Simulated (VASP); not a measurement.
Set up this calculation in VASP 6.6.1, as the native input.

```
Task                   : single point
Functional             : PBEsol
Potentials or basis    : VASP PAW PBE potentials, release 64 (La, In_d)
Cutoff                 : 520 eV
k mesh                 : 7 × 7 × 7
Occupations            : fermi-dirac, width 0.05 eV
Spin                   : no spin polarisation
Dipole correction      : no
Further INCAR settings : ALGO = Normal; EDIFF = 1e-06; NBANDS = 31
```

The structure of La3In lies in POSCAR:

```
La3In
1.0
    4.9836920000      0.0000000000      0.0000000000
    0.0000000000      4.9836920000      0.0000000000
    0.0000000000      0.0000000000      5.0854000000
La In
3 1
Direct
    0.0000000000      0.5000000000      0.5000000000
    0.5000000000      0.0000000000      0.5000000000
    0.5000000000      0.5000000000      0.0000000000
    0.0000000000      0.0000000000      0.0000000000
```

This cell differs from its parent crystal: equal xx and yy strain of -2 %.

One way to write it, as run:

INCAR

```
SYSTEM = La3In
PREC = Accurate ; ENCUT = 520
EDIFF = 1E-6 ; ISMEAR = -1
SIGMA = 0.05 ; LREAL = .False.
LASPH = .True. ; NELM = 80
ALGO = Normal ; ISIF = 2
LWAVE = .False. ; LCHARG = .True.
GGA = PS ; LELF = .True.
LVHAR = .True. ; NBANDS = 31
```

KPOINTS

```
regular mesh
0
Gamma
  7 7 7
  0 0 0
```

Potentials or basis: VASP PAW PBE potentials, release 64 (La, In_d).

Launch:

```bash
$ cat potpaw_PBE.64/La/POTCAR potpaw_PBE.64/In_d/POTCAR > POTCAR
$ mpirun -np 1 vasp_std > vasp.out
```

It gave:

* Pressure: -1.2 GPa
* Band gap on the k mesh: zero (bands 23 and 24 overlap by 1.11 eV)

Caveat: the cell differs from its parent crystal (equal xx and yy strain of -2 %); the PAW data sets were made with another functional, which shifts forces and pressure a little; spin-orbit coupling is left out, which moves the levels of the heavy elements.

Run time: 3.5 min on 1 thread of Intel(R) Xeon(R) Platinum 8559C (Emerald Rapids) (shared host), peak memory 0.34 GiB.
